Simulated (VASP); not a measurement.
Input of a VASP 6.6.1 run:

File INCAR:

```
  ALGO = Normal
  EDIFF = 1E-7
  ENCUT = 520
  GGA = RE
  GGA_COMPAT = False
  ISIF = 2
  ISMEAR = -5
  LASPH = True
  LCHARG = False
  LMAXMIX = 4
  LNONCOLLINEAR = True
  LORBIT = 11
  LORBMOM = True
  LREAL = False
  LSORBIT = True
  LWAVE = False
  MAGMOM = 0 0 0 0 0 0
  NBANDS = 29
  NELM = 150
  PREC = Accurate
  SIGMA = 0.1
```

Contents of KPOINTS:

```
k-points
0
Gamma
  8 8 8
```

The input POSCAR:

```
YSe
1.0
    0.0000000000      2.8890240400      2.8890240400
    2.8890240400      0.0000000000      2.8890240400
    2.8890240400      2.8890240400      0.0000000000
Y Se
1 1
Direct
    0.5000000000      0.5000000000      0.5000000000
    0.0000000000      0.0000000000      0.0000000000
```

Potentials or basis: VASP PAW PBE potentials, release 64 (Y_sv, Se).

The run is started by

```bash
$ cat potpaw_PBE.64/Y_sv/POTCAR potpaw_PBE.64/Se/POTCAR > POTCAR
$ mpirun -np 1 vasp_ncl > vasp.out
```

Question: Estimate the pressure.

Answer: 1.1 GPa.

Question: Predict the net moment.

Answer: 0.00 μB per cell.

Moments on the atoms (μB; x, y, z):
```
Y   0.00 0.00 0.00
Se  0.00 0.00 0.00
```

Caveat: the PAW data sets were made with another functional, which shifts forces and pressure a little.

Run time: the revPBE single point with spin-orbit coupling behind this (2 atoms in its input) took 63 s of wall time on one MPI rank of AMD EPYC 9R45 (Zen 5). The host was shared with other jobs.
